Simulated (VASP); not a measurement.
# VASP on TlCrF3: levels and jobs varied, part 7 of 7

Aim: see what TlCrF3 gives as the level of theory, the job and the settings change. The cell is invented: it takes the structure of a Materials Project entry for KCrF3 (space group 123 there), with some of its atoms replaced by other elements, volume scaled by an estimate. It may not be a known or stable phase.

VASP 6.6.1, plane waves and PAW; the level of theory is named at each step.

Still holding for the runs below: The cell holds one magnetic atom, so no antiferromagnetic order fits into it.

So far, gap on the k-mesh (eV): step 8 (self-consistent run (PBE + rVV10 + U, through ASE)) 0.966.

### Step 9. Single point with fields (r2SCAN + U)

This step: r2SCAN, DFT+U (Cr d 4 eV), spin-polarised from a ferromagnetic start (one magnetic atom a cell); plane waves and PAW (Tl_d, Cr_pv, F); invented cell (VASP 6.6.1).

A single point writes out density, ELF and potential. r2SCAN adds the kinetic-energy density, costs more than a GGA and is run with LASPH.

INCAR reads:

```
SYSTEM = TlCrF3
PREC = Accurate
ENCUT = 520
EDIFF = 1E-06
NELM = 100
ISMEAR = 0
SIGMA = 0.05
LREAL = .FALSE.
ALGO = Normal
METAGGA = R2SCAN
LASPH = .TRUE.
NBANDS = 31
ISPIN = 2
MAGMOM = 0 3 0 0 0
LDAU = .TRUE.
LDAUTYPE = 2
LDAUL = -1 2 -1
LDAUU = 0 4 0
LDAUJ = 0 0 0
LDAUPRINT = 1
LMAXMIX = 4
LORBIT = 11
LWAVE = .FALSE.
LCHARG = .TRUE.
ISIF = 2
LELF = .TRUE.
LVHAR = .TRUE.
```

POSCAR reads:

```
TlCrF3
1.0
    4.2086387081      0.0000000000      0.0000000000
    0.0000000000      4.2086387081      0.0000000000
    0.0000000000      0.0000000000      4.3407705160
Tl Cr F
1 1 3
Direct
    0.5000000000      0.5000000000      0.5000000000
    0.0000000000      0.0000000000      0.0000000000
    0.0000000000      0.0000000000      0.5000000000
    0.0000000000      0.5000000000      0.0000000000
    0.5000000000      0.0000000000      0.0000000000
```

KPOINTS reads:

```
Automatic mesh
0
Gamma
5 5 5
0 0 0
```

PAW data sets: Tl_d, Cr_pv and F (PBE family, release 64).

On the command line:

```
$ mpirun -np 2 vasp_std
```

The program printed:

```text
[banner, memory and clock lines left out]
running    2 mpi-ranks, on    1 nodes
 distrk:  each k-point on    2 cores,    1 groups
 distr:  one band on    1 cores,    2 groups

 POSCAR found type information on POSCAR TlCrF
 POSCAR found :  3 types and       5 ions
 [... a notice as in an earlier step ...]

 LDA part: xc-table for (None), standard interpolation
 [... a notice as in an earlier step ...]

 POSCAR, INCAR and KPOINTS ok, starting setup
 FFT: planning ... GRIDC
 FFT: planning ... GRID_SOFT
 FFT: planning ... GRID
 WAVECAR not read
 entering main loop
       N       E                     dE             d eps       ncg     rms          rms(c)
DAV:   1     0.376557725554E+03    0.37656E+03   -0.25350E+04  2304   0.147E+03
DAV:   2    -0.741013637477E+02   -0.45066E+03   -0.43194E+03  2664   0.413E+02
DAV:   3    -0.101256704753E+03   -0.27155E+02   -0.26856E+02  2728   0.108E+02
DAV:   4    -0.101566653985E+03   -0.30995E+00   -0.30970E+00  2592   0.123E+01
DAV:   5    -0.101571569254E+03   -0.49153E-02   -0.49125E-02  2872   0.150E+00    0.144E+01
DAV:   6    -0.872901614803E+02    0.14281E+02   -0.27893E+01  2760   0.401E+01    0.178E+01
DAV:   7    -0.881603540464E+02   -0.87019E+00   -0.24869E+00  2408   0.165E+01    0.105E+01
DAV:   8    -0.881882006844E+02   -0.27847E-01   -0.88828E-01  2712   0.632E+00    0.707E+00
DAV:   9    -0.881974619867E+02   -0.92613E-02   -0.59558E-01  2776   0.596E+00    0.421E+00
DAV:  10    -0.883020740241E+02   -0.10461E+00   -0.13198E-01  2744   0.204E+00    0.481E+00
DAV:  11    -0.883045666589E+02   -0.24926E-02   -0.10076E-02  2664   0.689E-01    0.345E+00
DAV:  12    -0.883213647083E+02   -0.16798E-01   -0.57193E-03  2688   0.529E-01    0.284E+00
DAV:  13    -0.883297694646E+02   -0.84048E-02   -0.12770E-02  2544   0.676E-01    0.124E+00
DAV:  14    -0.883299899919E+02   -0.22053E-03   -0.37082E-04  2656   0.125E-01    0.107E+00
DAV:  15    -0.883307205609E+02   -0.73057E-03   -0.51057E-04  2536   0.161E-01    0.178E-01
DAV:  16    -0.883307175508E+02    0.30102E-05   -0.17238E-04  2512   0.923E-02    0.101E-01
DAV:  17    -0.883306878603E+02    0.29691E-04   -0.19698E-05  2584   0.341E-02    0.301E-02
DAV:  18    -0.883306968623E+02   -0.90020E-05   -0.10893E-06  1936   0.805E-03    0.170E-02
DAV:  19    -0.883307004393E+02   -0.35770E-05   -0.33011E-07  1432   0.491E-03    0.634E-03
DAV:  20    -0.883307060547E+02   -0.56154E-05   -0.23462E-07  1336   0.369E-03    0.245E-03
DAV:  21    -0.883307088012E+02   -0.27465E-05   -0.67711E-08  1264   0.220E-03    0.149E-03
DAV:  22    -0.883307067748E+02    0.20263E-05   -0.18087E-08  1248   0.101E-03    0.104E-03
DAV:  23    -0.883307071497E+02   -0.37480E-06   -0.25948E-09  1232   0.430E-04
   1 F= -.88330707E+02 E0= -.88330707E+02  d E =-.522373E-23  mag=     4.0000
```

Wall time 58 s (2 MPI ranks of Intel Xeon 6975P-C (Granite Rapids), shared host); peak memory 0.38 GiB.

From OUTCAR (step 9):

```text
   NELECT =      46.0000    total number of electrons

atom =   2  type =  2  l = 2

 onsite density matrix

spin component  1

  0.9513  0.0000  0.0000 -0.0000 -0.0000
  0.0000  0.9445  0.0000  0.0000 -0.0000
  0.0000  0.0000  0.9780 -0.0000 -0.0000
 -0.0000  0.0000 -0.0000  0.9445 -0.0000
 -0.0000 -0.0000 -0.0000 -0.0000  0.0986

spin component  2

  0.0144  0.0000  0.0000 -0.0000  0.0000
  0.0000  0.0126  0.0000  0.0000  0.0000
  0.0000  0.0000  0.0527  0.0000 -0.0000
 -0.0000  0.0000  0.0000  0.0126 -0.0000
  0.0000  0.0000 -0.0000 -0.0000  0.0688

 occupancies and eigenvectors

  o =  0.0126  v =  0.0000  0.0000  0.0000  0.0000  0.0000  0.0000  0.9492  0.0000  0.3147  0.0000      0.0000  0.0000  0.0000  0.0000  0.0000  0.0000  0.0000  0.0000  0.0000  0.0000
  o =  0.0126  v =  0.0000  0.0000  0.0000  0.0000  0.0000  0.0000  0.3147  0.0000 -0.9492  0.0000      0.0000  0.0000  0.0000  0.0000  0.0000  0.0000  0.0000  0.0000  0.0000  0.0000
  o =  0.0144  v =  0.0000  0.0000  0.0000  0.0000  0.0000  1.0000  0.0000  0.0000  0.0000  0.0000      0.0000  0.0000  0.0000  0.0000  0.0000  0.0000  0.0000  0.0000  0.0000  0.0000
  o =  0.0527  v =  0.0000  0.0000  0.0000  0.0000  0.0000  0.0000  0.0000 -1.0000 -0.0000  0.0000      0.0000  0.0000  0.0000  0.0000  0.0000  0.0000  0.0000  0.0000  0.0000  0.0000
  o =  0.0688  v =  0.0000  0.0000  0.0000  0.0000  0.0000  0.0000  0.0000 -0.0000  0.0000 -1.0000      0.0000  0.0000  0.0000  0.0000  0.0000  0.0000  0.0000  0.0000  0.0000  0.0000
  o =  0.0986  v =  0.0000  0.0000 -0.0000 -0.0000 -1.0000  0.0000  0.0000  0.0000  0.0000  0.0000      0.0000  0.0000  0.0000  0.0000  0.0000  0.0000  0.0000  0.0000  0.0000  0.0000
  o =  0.9445  v =  0.0000  0.2906 -0.0000  0.9568 -0.0000  0.0000  0.0000  0.0000  0.0000  0.0000      0.0000  0.0000  0.0000  0.0000  0.0000  0.0000  0.0000  0.0000  0.0000  0.0000
  o =  0.9445  v =  0.0000  0.9568 -0.0000 -0.2906  0.0000  0.0000  0.0000  0.0000  0.0000  0.0000      0.0000  0.0000  0.0000  0.0000  0.0000  0.0000  0.0000  0.0000  0.0000  0.0000
  o =  0.9513  v =  1.0000  0.0000  0.0000  0.0000  0.0000  0.0000  0.0000  0.0000  0.0000  0.0000      0.0000  0.0000  0.0000  0.0000  0.0000  0.0000  0.0000  0.0000  0.0000  0.0000
  o =  0.9780  v =  0.0000 -0.0000 -1.0000  0.0000 -0.0000  0.0000  0.0000  0.0000  0.0000  0.0000      0.0000  0.0000  0.0000  0.0000  0.0000  0.0000  0.0000  0.0000  0.0000  0.0000

 E-fermi :   4.7566

 spin component 1
 k-point     1 :       0.0000    0.0000    0.0000
  band No.  band energies     occupation
    ...
     21      -0.6834      1.00000
     22       0.5370      1.00000
     23       1.5463      1.00000
     24       1.5464      1.00000
     25       2.4215      1.00000
     26       6.3528      0.00000
     27       7.1185      0.00000
     28       9.7343      0.00000
     29       9.9011      0.00000
     30      10.1305      0.00000
    ...

 k-point     2 :       0.2000    0.0000    0.0000
  band No.  band energies     occupation
    ...
     21      -0.0535      1.00000
     22       0.8462      1.00000
     23       1.5458      1.00000
     24       1.7874      1.00000
     25       2.5477      1.00000
     26       6.5415      0.00000
     27       7.1252      0.00000
     28       8.1185      0.00000
     29       9.6596      0.00000
     30      10.0340      0.00000
    ...

  Total       -1.2103888     -1.2103888      1.4152519      0.0000000      0.0000000      0.0000000
  in kB      -25.2223393    -25.2223393     29.4913210      0.0000000      0.0000000      0.0000000
  external PRESSURE =      -6.9844526 kB  Pullay stress =       0.0000000 kB

  FREE ENERGIE OF THE ION-ELECTRON SYSTEM (eV)
  ---------------------------------------------------
  free  energy   TOTEN  =       -88.3307071497 eV

  energy  without entropy=      -88.3307071497  energy(sigma->0) =      -88.33070715

 magnetization (x)
# of ion       s       p       d       tot
------------------------------------------
    1       -0.001  -0.000   0.000  -0.001
    2        0.038   0.018   3.747   3.802
    3        0.006   0.033   0.000   0.039
    4        0.002   0.005   0.000   0.007
    5        0.002   0.005   0.000   0.007
--------------------------------------------------
tot          0.045   0.062   3.747   3.854

[... 9 parts as in an earlier step ...]

[... 14 further parts left out ...]
```

This step gave:

```
SCF cycles                     : 23
bands                          : 32
free energy (TOTEN)            : -88.3307 eV
Fermi energy                   : 4.757 eV
pressure                       : -0.6984 GPa
least direct gap at k          : 0.4, 0.4, 0.4
gap on the k-mesh              : 1.471 eV
least direct gap on the k-mesh : 2.723 eV
```

Spin density in the ac plane at fractional y = 0.000, with atoms of Cr and F within 0.2 Å of it.

Ten even steps from '_' (0.0 e/Å³) to '@' (4.6 e/Å³), each cell a mean:
```
%%==____________________::**
--::____________________..--
____________________________
____________________________
____________________________
____________________________
____________________________
____________________________
____________________________
____________________________
____________________________
::..______________________..
**==____________________..++
@@++____________________::##
```
Columns run along a (4.2 Å), rows up along c (4.3 Å). Atoms in or near the plane, at fractional coordinates: Cr at (0.00, 0.00), F at (0.00, 0.50), F at (0.50, 0.00).

Valence density in the ac plane at fractional y = 0.000, with atoms of Cr and F within 0.2 Å of it. It is the smooth field of the valence electrons, not physical close to the nuclei.

Ten even steps from '_' (0 e/Å³) to '@' (12 e/Å³), each cell a mean:
```
%%++..____..++##==..____::**
--::________..::..______..::
____________________________
____________________________
..__________________________
++--____________________..==
@@++..__________________::##
##==____________________..++
::..______________________..
____________________________
____________________________
::..__________..__________..
**==..____..==++--______::++
@@**..____::##@@++..____--##
```
Columns run along a (4.2 Å), rows up along c (4.3 Å). Atoms in or near the plane, at fractional coordinates: Cr at (0.00, 0.00), F at (0.00, 0.50), F at (0.50, 0.00).

Electrostatic potential energy in the ac plane at fractional y = 0.000, with atoms of Cr and F within 0.2 Å of it. With pseudopotentials it is smooth inside the atoms' cores, unlike the true potential.

Ten even steps from '0' (-57 eV) to '9' (3 eV), each cell a mean:
```
01479610288620
23689865799753
67899999999987
99999999999999
78999999999998
14999999999973
01899999999950
03899999999961
57999999999996
99999999999999
78999999999988
45789988999864
01479731488631
00378500178520
```
Columns run along a (4.2 Å; values clipped at the 3rd and 97th percentile), rows up along c (4.3 Å). Atoms in or near the plane, at fractional coordinates: Cr at (0.00, 0.00), F at (0.00, 0.50), F at (0.50, 0.00).

In this run the pressure is -0.70 GPa, with stress components up to 2.95 GPa and forces up to 0.000 eV/Å, so either the cell is not fully relaxed at these settings or the loop stopped before the stress settled.

### Step 10. Outcome

```yaml
pressure_pbe_5x5x5_mesh_ferromagnetic_start: 0.00658 GPa (xx, yy, zz: 0.33, 0.33, -0.63)
moment_of_the_cell_pbe_5x5x5_mesh_ferromagnetic_start: 4 μB
largest_site_moment_pbe_5x5x5_mesh_ferromagnetic_start: 3.70 μB on Cr2
relaxed_volume_revpbe_d3_5x5x5_mesh_atoms_displaced_ferromagnetic_start: 17.81 Å³/atom
relaxed_conventional_cell_a_b_c_revpbe_d3_5x5x5_mesh_atoms_displaced_ferromagnetic_start: 4.451, 4.451, 4.495 Å
space_group_after_relaxing_within_0p02_a_lengths_above_averaged_to_it: P4/mmm (No. 123)
pressure_pbe_rvv10_u_5x5x5_mesh_ferromagnetic_start: 1.05 GPa (xx, yy, zz: -0.84, -0.84, 4.85)
gap_on_the_k_mesh_pbe_rvv10_u_5x5x5_mesh_ferromagnetic_start: 0.966 eV
moment_of_the_cell_pbe_rvv10_u_5x5x5_mesh_ferromagnetic_start: 4 μB
largest_site_moment_pbe_rvv10_u_5x5x5_mesh_ferromagnetic_start: 3.79 μB on Cr2
pressure_r2scan_u_5x5x5_mesh_ferromagnetic_start: -0.698 GPa (xx, yy, zz: -2.52, -2.52, 2.95)
gap_on_the_k_mesh_r2scan_u_5x5x5_mesh_ferromagnetic_start: 1.47 eV
moment_of_the_cell_r2scan_u_5x5x5_mesh_ferromagnetic_start: 4 μB
largest_site_moment_r2scan_u_5x5x5_mesh_ferromagnetic_start: 3.80 μB on Cr2
```

In words: Total energies from different functionals or data sets have different zeros and can't be compared. Not obtained: bands along the symmetry lines (BEEF-vdW + SOC, atoms displaced), changed input, because the run crashed. Not obtained: elastic tensor by finite strains (BLYP + D2), because the run was refused. Rough relaxation of the start cell: Of the spin moment in the PAW sphere by atom, the largest in size is 3.69 μB, on Cr2. Second relaxation: The cell grew by 0.9 % in volume. Relaxing cell and atoms (revPBE + D3, atoms displaced): The cell grew by 15.8 % in volume. From the first step to the last the energy fell by 0.402 eV, and the largest move was 0.14 Å (Cr2). Relaxing cell and atoms (revPBE + D3, atoms displaced): Of the spin moment in the PAW sphere by atom, the largest in size is 3.75 μB, on Cr2. Self-consistent run (PBE + rVV10 + U, through ASE): Of the spin moment in the PAW sphere by atom, the largest in size is 3.79 μB, on Cr2. Spin-orbit coupling is left out, and with elements this heavy it would split and shift bands near the edges, and it can change the kind of a small gap. The k-sampling is coarse for a metal, so the Fermi level, moments, pressures and the shape of the cell carry errors. A metal found without U or exact exchange in such a compound may be an artefact of the functional and of the small cell. Only the typed magnetic starts were tried, so the magnetic ground state may differ and with it the other results. No search among competing phases was made. All values are for a static lattice at zero temperature.

[Lines on the potential files, build, host, timing and source positions are cut from VASP's logs without a mark.]

[Logs are printed without paths, hosts, clocks, repeated set-up lines and the standing remarks that a program may print on its own settings, such as how far it seeks lower states.]

[Hosts, paths, dates, database ids (printed as entryN), source tags and the programs' standing remarks are cut or masked in the printed files.]

[A measured line is paired with the nearest computed mode of its activity, which favours agreement.]

[In band tables of VASP the shares of atoms and orbitals are scaled to a sum of 1 inside the atoms' spheres.]
